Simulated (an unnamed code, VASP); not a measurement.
# HfN in two plane-wave programs

Aim: how closely do two programs agree when they are given the same cell, functional and k mesh? The structure shown is the end of the unnamed-code relaxation below.

Calculated with the unnamed code; plane waves, with VASP 6.6.1 beside it; LDA.

### Step 1. The starting structure

The structure is tetragonal, space group I4/mmm (No. 139). The conventional cell has a = 3.155 Å, b = 3.155 Å, c = 4.513 Å, α = 90.00°, β = 90.00°, γ = 90.00°. N has 6 Hf at 2.23 to 2.26 Å nearest. Nearest to Hf lie 6 N at 2.23 to 2.26 Å. Farther neighbours and most contacts between anions are not listed.

Coordinates:

```
N Hf
1.0
     0.00000    2.23101    2.25641
     2.23101    0.00000    2.25641
     2.23101    2.23101    0.00000
N Hf
1 1
Direct
  0.50000 0.50000 0.50000
  0.00000 0.00000 0.00000
```

### Step 2. The unnamed code: relaxation, LDA

The unnamed code runs on its PAW soft_1 files.

This run makes the geometry at which the two programs are then compared.

File input.yaml:

```yaml
crystal:
  lattice:
    - [0.0, 2.2340692591, 2.2564099517]
    - [2.2340692591, 0.0, 2.2564099517]
    - [2.2340692591, 2.2340692591, 0.0]
  atoms:
    - { symbol: "N", position: [0.5, 0.5, 0.5] }
    - { symbol: Hf, position: [0.0, 0.0, 0.0] }
  conventional_axes: [[-1, 1, 1], [1, -1, 1], [1, 1, -1]]
kpoints:
  mp_grid: { grid: [16, 16, 16] }
hamiltonian:
  xc: lda
  pseudopotentials: { kind: paw, paw: { folder: soft_1 }, xc_functional: pbe }
scf:
  occupations: { method: methfessel_paxton, width: 0.2 }
output:
  forces: true
  stress: true
  eigenvalues: true
relax:
  adjacent_minimum: "off"
  f_tol: 0.001
  max_steps: 60
  cell: { stress_tol: 0.01, fix: [c, angles] }
```

On the command line:

```sh
$ dft run input.yaml --threads 4 --pin off --max-ram 10240MiB --backend cpu --events-out ev --progress --plain --runs-dir out
```

Numbers of over 12 decimals in the logs are rounded to 6 here.

Log:

```text
Engine: dft, aarch64-unknown-linux-gnu
Pseudopotentials: kind: paw
Pseudopotential: N, paw, valence charge 5, recommended cutoff 420 eV (normal), soft_1/N.paw
Pseudopotential: Hf, paw, valence charge 26, recommended cutoff 420 eV (normal), soft_1/Hf.paw
Functional definition: SPW92
  exchange = slater_x
  correlation = pw_c
Crystal: 2 atoms, lattice volume = 22.524 Å³
Basis set: ecut = 420 eV, 443 PW (Γ)
Bands: 20, of which v1, the nominal top of the filled ones, is band 16 counted from 1 (15 counted from 0)
Symmetry: 16 space group operations
Space group: I4/mmm (ITA 139), of the structure as read, at distance tolerance 2.8e-5 Å
k-points: 349 of 4096
Non-local potential: N, projectors of the file, l = 0: 2, l = 1: 2, l = 2: 1
Non-local potential: Hf, projectors of the file, l = 0: 3, l = 1: 2, l = 2: 2, l = 3: 3
PAW form: soft (Blöchl's): semilocal exchange-correlation on the pseudo side does not see the compensation charge
PAW frozen core: N, regenerated for the run's functional, and the local potential with it (the file was generated under x = pbe(κ = 0.804, μ = 0.219515), c = pbe(β = 0.066725))
PAW frozen core: Hf, regenerated for the run's functional, and the local potential with it (the file was generated under x = pbe(κ = 0.804, μ = 0.219515), c = pbe(β = 0.066725))
PAW one-centre angular grid: N, 110 points (default); XC on 64 Gauss nodes
PAW one-centre angular grid: Hf, 590 points (default); XC on 64 Gauss nodes
Initial density: superposition of atomic densities (chi_scale 0.1, normalization cell, long waves kept (reshape's long-wave potential 0.00 eV rms))
Initial wavefunctions: pseudopotential atomic-orbital guess
Functional: x = slater, c = lda
SCF iter   1: F=—  HF=-15855.331926 eV  |F-HF|=—  |Δ(HF+E_count)|=         —  Δρ=4.62e-2  dr2=2.87e-1  ethr=3.10e-3  ⟨swp⟩=4.8  Hψ=29996  notcnv=0
preconditioner: auto → Kerker (q_TF=auto, 2.877 Å⁻¹)  [metal: Δε(μ)=0.029 eV  Ē_g=19.177 eV  σ=0.200 eV  W_gap=0.12  n_scr=14 (ndim 8)  ℏωp=42.1 eV  f_vac=0.000  D(μ)=0.56/eV (n_scr^D=0)]
SCF iter   2: F=—  HF=-15855.289818 eV  |F-HF|=—  |Δ(HF+E_count)|=   4.21e-2  S|Δr|=    0.00e0  Δρ=2.77e-2  dr2=7.70e-2  ethr=9.24e-4  ⟨swp⟩=1.2  Hψ=9850  notcnv=0
SCF iter   3: F=—  HF=-15855.275377 eV  |F-HF|=—  |Δ(HF+E_count)|=   1.44e-2  S|Δr|=    0.00e0  Δρ=6.98e-3  dr2=8.95e-3  ethr=2.48e-4  ⟨swp⟩=1.0  Hψ=6908  notcnv=0
SCF iter   4: F=—  HF=-15855.273360 eV  |F-HF|=—  |Δ(HF+E_count)|=   2.02e-3  S|Δr|=    0.00e0  Δρ=1.78e-3  dr2=5.39e-4  ethr=2.89e-5  ⟨swp⟩=3.0  Hψ=14585  notcnv=0
SCF iter   5: F=—  HF=-15855.273252 eV  |F-HF|=—  |Δ(HF+E_count)|=   1.07e-4  S|Δr|=    0.00e0  Δρ=8.79e-4  dr2=1.08e-4  ethr=1.74e-6  ⟨swp⟩=3.2  Hψ=15334  notcnv=0
SCF iter   6: F=—  HF=-15855.273177 eV  |F-HF|=—  |Δ(HF+E_count)|=   7.57e-5  S|Δr|=    0.00e0  Δρ=3.59e-4  dr2=1.90e-5  ethr=3.48e-7  ⟨swp⟩=2.1  Hψ=11712  notcnv=0
SCF iter   7: F=—  HF=-15855.273158 eV  |F-HF|=—  |Δ(HF+E_count)|=   1.89e-5  S|Δr|=    0.00e0  Δρ=8.82e-5  dr2=1.18e-6  ethr=6.13e-8  ⟨swp⟩=2.4  Hψ=12408  notcnv=0
SCF iter   8: F=-15855.273158 eV  HF=-15855.273158 eV  |F-HF|=3.13e-8  |Δ(HF+E_count)|=   8.97e-8  S|Δr|=    0.00e0  Δρ=1.83e-5  dr2=7.11e-8  ethr=3.23e-10  ⟨swp⟩=6.1  Hψ=38789  notcnv=0
SCF 1 converged in 8 iterations: F = -15855.273158 eV  dr2 = 7.11e-8
  greatest PAW one-centre occupation: 0.998 electrons in one spin orbital (limit 2), on the Hf atom at site 1 (counted from 0), in its partial waves of l = 3
relax step   1: F+E_penalty+E_count = -15855.27315756 eV  Δ(F+E_penalty+E_count) = +0.000e0 eV  max|allowed force component| = 7.100e-30 eV/Å  Δτ_max = 0.0000 Å  P = -2.873 GPa  Ω = 22.524 Å³  fix = [c, alpha, beta, gamma]  reactions: c -6.447 GPa  (8 SCF iters, dr2 threshold 1.00e-7 eV, accepted)
[...]
relax step   3: F+E_penalty+E_count = -15855.27354000 eV  Δ(F+E_penalty+E_count) = +3.515e-5 eV  max|allowed force component| = 2.327e-29 eV/Å  Δτ_max = 0.0000 Å  P = -2.057 GPa  Ω = 22.463 Å³  energy of the carried Pulay correction = +1.750e-4 eV  fix = [c, alpha, beta, gamma]  reactions: c -6.174 GPa  (3 SCF iters, dr2 threshold 2.00e-7 eV, accepted)
[...]
relax step   4: F+E_penalty+E_count = -15855.27336897 eV  Δ(F+E_penalty+E_count) = +1.710e-4 eV  max|allowed force component| = 2.840e-29 eV/Å  Δτ_max = 0.0000 Å  P = -2.068 GPa  Ω = 22.463 Å³  fix = [c, alpha, beta, gamma]  reactions: c -6.174 GPa  stress off target by 1.45e-2 GPa on what of the cell is left free  SCF on the basis re-selected at this cell (its energy is not comparable with the rows above)  (8 SCF iters)
[...]
relax step   5: F+E_penalty+E_count = -15855.27337136 eV  Δ(F+E_penalty+E_count) = -2.391e-6 eV  max|allowed force component| = 9.466e-30 eV/Å  Δτ_max = 0.0000 Å  P = -2.057 GPa  Ω = 22.462 Å³  energy of the carried Pulay correction = +2.354e-6 eV  fix = [c, alpha, beta, gamma]  reactions: c -6.170 GPa  (3 SCF iters, dr2 threshold 5.25e-10 eV, accepted)
[...]
relax step   6: F+E_penalty+E_count = -15855.27336664 eV  Δ(F+E_penalty+E_count) = +4.721e-6 eV  max|allowed force component| = 9.466e-30 eV/Å  Δτ_max = 0.0000 Å  P = -2.057 GPa  Ω = 22.462 Å³  fix = [c, alpha, beta, gamma]  reactions: c -6.170 GPa  stress off target by 4.41e-5 GPa on what of the cell is left free  SCF on the basis re-selected at this cell (its energy is not comparable with the rows above)  (6 SCF iters)
basis re-selected at this cell: Δ(F+E_penalty+E_count) = +4.721e-6 eV, ΔP = -0.000 GPa vs the last step (what re-selecting the basis moved, of the pressure what is left beyond the Pulay correction that the steps carried, after the strain that the cell walked since its last selection, with what the two solves' SCF thresholds leave and, on support functions, any second-order correction that the steps lacked; it is no m [...]
SCF converged after 6 iterations
Stability not checked: this state was not tested for a lower state beside it, because cold or Methfessel-Paxton smearing, or corrected tetrahedra, fill the levels in a way that the test cannot read (fill_not_monotonic; see scf.lower_state_search)
Free energy (F): -15855.273367 eV
Harris-Foulkes:  -15855.273367 eV  (|F-HF|=1.82e-12)
Internal energy: -15855.273155 eV  (E = F + TS)
E sigma→0 (E₀):  -15855.273314 eV
Entropy (-TS):   -0.000212 eV (-0.106 meV/atom)
Fermi energy:    22.382004 eV
--- Per-component energies (eV) ---
  E_band       = 137.758085
  E_kinetic    = 541.103701
  E_local      = -5885.408500  (includes V_loc(G=0)·N_el)
  E_nonlocal   = 111.322278
  E_hartree    = 2897.402226
  E_xc         = -325.263905
  E_vxc        = -332.693325  (∫ρ·V_xc dr)
  E_paw        = -7575.129565  (= ΣΔE_a)
  E_vpaw       = -91.371549  (= ΣTr[D̂ρ^β])
  E_aug_tail   = 0.001014  (compensation charges beyond the density's cutoff)
  E_ewald      = -5621.837538
  E_core_change = 2.537132  (= ΣΔE_core)
  E_smearing   = -0.000212  (= −TS)
  E_closure    = -0.000000  (closes the sum)
  Σ components = -15855.273367   (vs F -15855.273367, Δ=0.00e0)
--- Forces (eV/Å), atoms counted from 1 ---
  atom   1  N      0.00000000     0.00000000    -0.00000000
  atom   2  Hf    -0.00000000     0.00000000     0.00000000
  max |Σ_I F_I| component: 6.31e-30 eV/Å
--- Stress (GPa, compression-positive) ---
       -0.000044       0.000000       0.000000
        0.000000      -0.000044       0.000000
        0.000000       0.000000      -6.170022
  P = ⅓ Tr σ = -2.0567 GPa (-20.567 kbar)
--- Band table (eV; the first three rows and the last of 349) ---
  k-point 0: bands = [... 12 lower, 19.4444, 19.5062, 19.5062, 21.8603, 21.9905, 21.9905, 24.1205, 24.4104]
  k-point 1: bands = [... 12 lower, 19.0595, 19.2081, 19.2457, 22.0124, 22.1248, 22.1299, 24.4368, 24.7381]
  k-point 2: bands = [... 12 lower, 18.1328, 18.6087, 18.6496, 22.3115, 22.4436, 22.4927, 25.2415, 25.5805]
  k-point 348: bands = [... 12 lower, 16.9483, 18.4394, 18.8348, 18.8348, 26.5317, 28.0339, 28.0339, 28.3074]
--- Relaxed structure (4 steps of the walk, 4 accepted, 2 SCFs on fresh bases) ---
  F+E_penalty+E_count = -15855.27336664 eV   max|allowed force component| = 9.466e-30 eV/Å   (the final SCF, on the basis selected at the relaxed cell)
  cell:  # Å, volume = 22.4621 Å³
    - [0.0, 2.231009, 2.2564099517]
    - [2.231009, 0.0, 2.2564099517]
    - [2.231009, 2.231009, 0.0]
  atoms:
    - { symbol: N, position: [0.5, 0.5, 0.5] }
    - { symbol: Hf, position: [0, 0, 0] }
```

Run time: 18 s. Hardware: 4 threads of Arm Neoverse V1, shared host; peak memory 0.46 GiB.

### Step 3. VASP: single point, LDA, pair 1

The same cell, functional (in two slightly different forms), mesh and smearing now go to VASP, with its own data sets.

Lines of VASP's logs that name or quote its potential files are left out.

File INCAR:

```
SYSTEM = HfN
PREC = Accurate
ENCUT = 600
EDIFF = 1E-06
NELM = 120
ISMEAR = 1
SIGMA = 0.2
LREAL = .FALSE.
ALGO = Normal
GGA = CA
NBANDS = 13
LASPH = .TRUE.
LORBIT = 11
LWAVE = .FALSE.
LCHARG = .FALSE.
ISIF = 2
GGA_COMPAT = .FALSE.
KPAR = 2
```

File POSCAR:

```
HfN
1.0
    0.0000000000      2.2310093723      2.2564099517
    2.2310093723      0.0000000000      2.2564099517
    2.2310093723      2.2310093723      0.0000000000
N Hf
1 1
Direct
    0.5000000000      0.5000000000      0.5000000000
    0.0000000000      0.0000000000      0.0000000000
```

File KPOINTS:

```
Automatic mesh
0
Gamma
16 16 16
0 0 0
```

The projector-augmented-wave data sets are N and Hf_pv (LDA family, release 64).

On the command line:

```sh
$ mpirun -np 2 vasp_std
```

Log:

```text
[banner, memory and clock lines left out]
running    2 mpi-ranks, on    1 nodes
 distrk:  each k-point on    1 cores,    2 groups
 distr:  one band on    1 cores,    1 groups

 POSCAR found type information on POSCAR N Hf
 POSCAR found :  2 types and       2 ions
 LDA part: xc-table for (Slater(with rela. corr.)+CA(PZ))
 , standard interpolation
 POSCAR, INCAR and KPOINTS ok, starting setup
 FFT: planning ... GRIDC
 FFT: planning ... GRID_SOFT
 FFT: planning ... GRID
 WAVECAR not read
 entering main loop
       N       E                     dE             d eps       ncg     rms          rms(c)
DAV:   1     0.417325264995E+02    0.41733E+02   -0.86575E+03  9090   0.122E+03
DAV:   2    -0.246749630876E+02   -0.66407E+02   -0.62231E+02 11881   0.254E+02
DAV:   3    -0.268405014648E+02   -0.21655E+01   -0.21506E+01 11103   0.363E+01
DAV:   4    -0.268503061082E+02   -0.98046E-02   -0.97855E-02  9984   0.285E+00
DAV:   5    -0.268503788784E+02   -0.72770E-04   -0.72769E-04 10877   0.206E-01    0.529E+01
DAV:   6    -0.240073924835E+02    0.28430E+01   -0.95433E+00  9859   0.238E+01    0.448E+01
DAV:   7    -0.239014084469E+02    0.10598E+00   -0.48538E-01 10232   0.570E+00    0.275E+01
DAV:   8    -0.238716133716E+02    0.29795E-01   -0.11063E-01 10704   0.291E+00    0.541E+00
DAV:   9    -0.238662416840E+02    0.53717E-02   -0.19532E-02 10439   0.109E+00    0.192E+00
DAV:  10    -0.238659670307E+02    0.27465E-03   -0.15192E-03 10839   0.357E-01    0.295E-01
DAV:  11    -0.238659330185E+02    0.34012E-04   -0.11279E-04 10462   0.104E-01    0.174E-02
DAV:  12    -0.238659332703E+02   -0.25184E-06   -0.69359E-06 11134   0.241E-02
   1 F= -.23865933E+02 E0= -.23865890E+02  d E =-.129779E-03
```

(Continued in part 2 of 2.)

[Lines on the potential files, build, host, timing and source positions are cut from VASP's logs without a mark.]

[Logs are printed without paths, hosts, clocks, repeated set-up lines and the standing remarks that a program may print on its own settings, such as how far it seeks lower states.]

[Hosts, paths, dates, database ids (printed as entryN), source tags and the programs' standing remarks are cut or masked in the printed files.]

[VASP runs that did not converge can be left out without a line of their own.]
